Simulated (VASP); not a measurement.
Here is a VASP 6.6.1 calculation.

INCAR

```
SYSTEM = Cs2In9
PREC = Accurate
ENCUT = 520
EDIFF = 1E-7
ISMEAR = -1
SIGMA = 0.05
LREAL = .False.
LASPH = .True.
NELM = 100
ALGO = Fast
ISIF = 2
LWAVE = .False.
LCHARG = .True.
GGA = PE
LELF = .True.
LVHAR = .True.
NBANDS = 78
```

File KPOINTS:

```
regular mesh
0
Gamma
  2 2 2
  0 0 0
```

POSCAR

```
Cs2In9
1.0
    0.0000000000      7.0283980000      0.0000000000
    7.0283980000      0.0000000000      0.0000000000
    3.5141990000      3.5141990000     -8.3793220000
In Cs
9 2
Direct
    0.6077023854      0.3154709267      0.7834641037
    0.6777450612      0.3851849358      0.2315474927
    0.6077389983      0.9033413532      0.7836614943
    0.0904800602      0.3847791310      0.2319817761
    0.4958239593      0.4971420406      0.0079206886
    0.7794557050      0.5777495694      0.4402252354
    0.4179839005      0.2138225823      0.5741384565
    0.7792937640      0.9838524700      0.4404196425
    0.0067891439      0.2137493929      0.5745324025
    0.1720696766      0.6740332820      0.6550926197
    0.9930645490      0.9946043024      0.0132929609
```

Potentials or basis: VASP PAW PBE potentials, release 64 (In_d, Cs_sv).

Run with:

```bash
$ cat potpaw_PBE.64/In_d/POTCAR potpaw_PBE.64/Cs_sv/POTCAR > POTCAR
$ mpirun -np 1 vasp_std > vasp.out
```

Problem. Predict the band gap on the k mesh.

Solution. None (metal or under the smearing width).

Problem. What does it give for the pressure?

Solution. 1.8 GPa.

Problem. Estimate the largest force.

Solution. 0.008 eV/Å.

Stress tensor (GPa, compression positive):
```
1.97 0.00 0.00
0.00 1.27 0.00
0.00 0.00 2.24
```

Caveat: the k mesh is coarse (spacing up to 0.48 Å⁻¹), so the values aren't converged. Spin-orbit coupling is left out, which matters for the levels of Cs.

Time and hardware: the PBE single point behind this (11 atoms in its input) needed 5.8 min on one MPI rank of Intel Xeon 6975P-C (Granite Rapids). The host was shared with other jobs, which can slow a run.
